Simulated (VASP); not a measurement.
## YTl: electric field gradients with r2SCAN

Crystal: YTl.

```xyz
2
Lattice="3.7776 0.0000 0.0000 0.0000 3.7776 0.0000 0.0000 0.0000 3.7776" Properties=species:S:1:pos:R:3 pbc="T T T"
Y     1.8888    1.8888    1.8888
Tl    0.0000    0.0000    0.0000
```

The cell comes from a database or a generator and needn't be the stable form of this composition.

```json
{
  "Program": "VASP 6.6.1",
  "Task": "electric field gradients",
  "Functional": "r2SCAN",
  "Potentials or basis": "VASP PAW PBE potentials, release 64 (Y_sv, Tl_d)",
  "Cutoff": "520 eV",
  "k mesh": "11 × 11 × 11",
  "Occupations": "fermi-dirac, width 0.08 eV",
  "Spin": "no spin polarisation",
  "Dipole correction": "no",
  "Further INCAR settings": "ALGO = Normal; EDIFF = 1e-08; NBANDS = 19"
}
```

```yaml
Pressure: 0.1 GPa
Band_gap_on_the_k_mesh: none (metal or under the smearing width)
```

Levels at points of the mesh, in eV from the Fermi level:
```
           k point  band 9  band 10  band 11  band 12  band 13  band 14  band 15  band 16
(0.00, 0.00, 0.00)  -12.03    -9.54    -0.13    -0.13     3.03     3.03     3.03     3.64
```

Electric field gradients, principal values (V/Å²):
```
atom    Vxx    Vyy    Vzz
 1 Y  0.000  0.000  0.000
2 Tl  0.000  0.000  0.000
```

Wall time 80 s on 1 thread of Intel(R) Xeon(R) 6975P-C (Granite Rapids), on a shared host, peak memory 0.22 GiB.

Caveat: the PAW data sets were made with another functional, which shifts forces and pressure a little. The run has no spin-orbit coupling, so splittings on Tl are missing.
